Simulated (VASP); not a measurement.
# YPt3: the relaxed cell at several levels, part 3 of 3

How close do the usual functionals, with and without dispersion, come to the cell of YPt3? LASPH is on for some levels and off for others; the table marks which. The start is a cell from a database of measured crystal structures.

VASP 6.6.1, plane waves and PAW; the level of theory is named at each step.

Still holding for the runs below: This run has no spin polarisation. Its electron count is odd, so without a moment it is a metal by construction. The k-mesh is coarse for a metal.

So far. Step 3 (Relaxation with LDA): It ends at 16.47 Å³/atom, -2.2 % from the start, with -0.09 GPa left. The conventional cell has a = 4.039 Å. Step 4 (Relaxation with PBE): It ends at 17.47 Å³/atom, +3.8 % from the start, with 0.01 GPa left. The conventional cell has a = 4.119 Å.

## Step 5: Relaxation with r2SCAN (continued)

Level of this step: r2SCAN; plane waves and PAW (Pt, Y_sv) (VASP).

From OUTCAR (step 5):

```text
  Total       -0.0111661     -0.0111661     -0.0111661      0.0000000      0.0000000      0.0000000
  in kB       -0.2600049     -0.2600049     -0.2600049      0.0000000      0.0000000      0.0000000
  external PRESSURE =      -0.2600049 kB  Pullay stress =       0.0000000 kB

 POSITION                                       TOTAL-FORCE (eV/Angst)
 -----------------------------------------------------------------------------------
      2.04887      2.04887      0.00000        -0.000000      0.000000      0.000000
      2.04887      0.00000      2.04887        -0.000000      0.000000      0.000000
      0.00000      2.04887      2.04887         0.000000      0.000000      0.000000
      0.00000      0.00000      0.00000        -0.000000      0.000000      0.000000
 -----------------------------------------------------------------------------------
    total drift:                                0.000000      0.000000     -0.000000

  FREE ENERGIE OF THE ION-ELECTRON SYSTEM (eV)
  ---------------------------------------------------
  free  energy   TOTEN  =      -179.0922683859 eV

  energy  without entropy=     -179.0650942278  energy(sigma->0) =     -179.07868131

[... 2 parts as in an earlier step ...]

[... 2 further parts left out ...]
[key lines of the parts left out:]
E-fermi :   8.2813
```

Step by step:

| step | energy less that of the first step (eV) | largest force (eV/Å) | pressure (GPa) | volume (Å³) |
| --- | --- | --- | --- | --- |
| 1 | 0.0000 | 0.0000 | 4.13 | 67.37 |
| 2 | 0.0481 | 0.0000 | -6.96 | 71.69 |
| 3 | -0.0179 | 0.0000 | -0.03 | 68.81 |

| conventional cell, symmetrised | before | after | change |
| --- | --- | --- | --- |
| a (Å) | 4.069 | 4.098 | +0.7 % |
| b (Å) | 4.069 | 4.098 | +0.7 % |
| c (Å) | 4.069 | 4.098 | +0.7 % |
| volume (Å³/atom) | 16.84 | 17.20 | +2.1 % |

Final coordinates:

```xyz
4
Lattice="4.0977 0.0000 0.0000 0.0000 4.0977 0.0000 0.0000 0.0000 4.0977" Properties=species:S:1:pos:R:3 pbc="T T T"
Pt    2.0489    2.0489    0.0000
Pt    2.0489    0.0000    2.0489
Pt    0.0000    2.0489    2.0489
Y     0.0000    0.0000    0.0000
```

It ends at 17.20 Å³/atom, +2.1 % from the start, with -0.03 GPa left. The conventional cell has a = 4.098 Å.

## Step 6: Relaxation with PBEsol + D3(BJ)

This step: PBEsol with D3(BJ); plane waves and PAW (Pt, Y_sv) (VASP 6.6.1).

A dispersion term adds the long-range attraction that semilocal functionals lack. D3 with Becke-Johnson damping keeps a finite attraction at short range.

The input, INCAR:

```
SYSTEM = YPt3
PREC = Accurate
ENCUT = 520
EDIFF = 1E-06
NELM = 100
ISMEAR = -1
SIGMA = 0.05
LREAL = .FALSE.
ALGO = Normal
GGA = PS
IVDW = 12
NBANDS = 26
LORBIT = 11
LWAVE = .FALSE.
LCHARG = .FALSE.
KPAR = 2
IBRION = 2
NSW = 60
ISIF = 3
EDIFFG = -0.01
```

The input, POSCAR:

```
YPt3
1.0
    4.0690000000      0.0000000000      0.0000000000
    0.0000000000      4.0690000000      0.0000000000
    0.0000000000      0.0000000000      4.0690000000
Pt Y
3 1
Direct
    0.5000000000      0.5000000000      0.0000000000
    0.5000000000      0.0000000000      0.5000000000
    0.0000000000      0.5000000000      0.5000000000
    0.0000000000      0.0000000000      0.0000000000
```

The input, KPOINTS:

```
Automatic mesh
0
Gamma
6 6 6
0 0 0
```

Potentials, in the order of the species: Pt and Y_sv (PBE family, release 64).

Command:

```console
> mpirun -np 2 vasp_std
```

What it wrote:

```text
[banner, memory and clock lines left out]
running    2 mpi-ranks, on    1 nodes
[...]
[... a notice as in an earlier step ...]

 LDA part: xc-table for (Slater+PW92), standard interpolation
 POSCAR, INCAR and KPOINTS ok, starting setup
[...]
entering main loop
       N       E                     dE             d eps       ncg     rms          rms(c)
[... 13 cycles as in an earlier step ...]
   1 F= -.34469211E+02 E0= -.34456284E+02  d E =-.344692E+02
[... from here on, the cycles between the ionic steps are left out ...]
   2 F= -.34202966E+02 E0= -.34191753E+02  d E =0.266245E+00
   3 F= -.34536789E+02 E0= -.34524617E+02  d E =-.675775E-01
   4 F= -.34536841E+02 E0= -.34524686E+02  d E =-.676305E-01
[...]
reached required accuracy - stopping structural energy minimisation
```

Elapsed: 33 s, on 2 MPI ranks of AMD EPYC 9R14 (Zen 4), shared host; peak memory 0.37 GiB.

Parts of OUTCAR (step 6):

```text
 Edisp (eV)   -2.86273

 Edisp (eV)   -2.86549

  Total      -0.01103    -0.01103    -0.01103     0.00000     0.00000    -0.00000
  in kB      -0.27301    -0.27301    -0.27301     0.00000     0.00000    -0.00000
  external pressure =       -0.27 kB  Pullay stress =        0.00 kB

 POSITION                                       TOTAL-FORCE (eV/Angst)
 -----------------------------------------------------------------------------------
      2.00781      2.00781      0.00000         0.000000      0.000000      0.000000
      2.00781     -0.00000      2.00781         0.000000     -0.000000      0.000000
     -0.00000      2.00781      2.00781        -0.000000      0.000000      0.000000
      0.00000      0.00000      0.00000         0.000000      0.000000      0.000000
 -----------------------------------------------------------------------------------
    total drift:                                0.000000      0.000000     -0.000000

  FREE ENERGIE OF THE ION-ELECTRON SYSTEM (eV)
  ---------------------------------------------------
  free  energy   TOTEN  =       -34.5368414914 eV

  energy  without entropy=      -34.5125301532  energy(sigma->0) =      -34.52468582

[... 2 parts as in an earlier step ...]

[... 2 further parts left out ...]
[key lines of the parts left out:]
E-fermi :   9.1027
```

Dispersion corrections of this kind ignore metallic screening and tend to overbind metals.

It ends at 16.19 Å³/atom, -3.9 % from the start, with -0.03 GPa left. The conventional cell has a = 4.016 Å. Against plain PBEsol, the dispersion term moves a by -1.1 %.

## Step 7: The cells as a table

This step: relaxed cells at several levels; plane waves and PAW (VASP 6.6.1).

Derived from the runs above.

Lengths are those of the conventional cell; cost is the wall time of each run, as given at its step, times its ranks, without the set-up around it; LASPH differs between rows, which moves results and costs too. Results by level, by row:

```csv
level,volume (Å³/atom),change from the start (%),a (Å),cost (core minutes),LASPH
PBEsol,16.73,-0.7,4.06,0.933,off
LDA,16.47,-2.2,4.039,0.9,off
PBE,17.47,3.8,4.119,1.17,off
r2SCAN,17.2,2.1,4.098,4.23,on
PBEsol + D3(BJ),16.19,-3.9,4.016,1.1,off
```

## Step 8: Results

```yaml
volume_pbesol: 16.73 Å³/atom
volume_lda: 16.47 Å³/atom
volume_pbe: 17.47 Å³/atom
volume_r2scan: 17.20 Å³/atom
volume_pbesol_d3_bj: 16.19 Å³/atom
```

**Reading.** For YPt3 the levels give volumes between 16.19 Å³/atom (PBEsol + D3(BJ)) and 17.47 Å³/atom (PBE), a spread of 7.9 %, while the cost of the finished runs spans a factor of 4.7. Against the volume of the start, a cell from experiment, PBEsol comes nearest (-0.7 %) and PBEsol + D3(BJ) lies farthest (-3.9 %); thermal expansion is in that cell alone. Within 2 % of it: PBEsol. The costs hold the number of ionic steps as well as the price of the functional. Adding D3(BJ) to PBEsol changes the volume by -3.3 % (a by -1.1 %). Pairwise corrections of the D and TS kind ignore the screening in a metal, so they may overbind here. Within 0.02 Å all end in space group Pm-3m; the runs can't lower the symmetry of the start. The k-sampling is coarse for a metal, so the Fermi level, pressures and the shape of the cell carry errors. Spin-orbit coupling is left out. LASPH is on for some levels and off for others, so differences between them are not the functional's alone. Each is a single relaxation on the plane waves of the start cell, so larger changes of volume carry a basis-set error that was not tested here. Zero-point and thermal expansion are not included.

[Lines on the potential files, build, host, timing and source positions are cut from VASP's logs without a mark.]

[Logs are printed without paths, hosts, clocks, repeated set-up lines and the standing remarks that a program may print on its own settings, such as how far it seeks lower states.]

[Hosts, paths, dates, database ids (printed as entryN), source tags and the programs' standing remarks are cut or masked in the printed files.]

[A measured line is paired with the nearest computed mode of its activity, which favours agreement.]

[In band tables of VASP the shares of atoms and orbitals are scaled to a sum of 1 inside the atoms' spheres.]
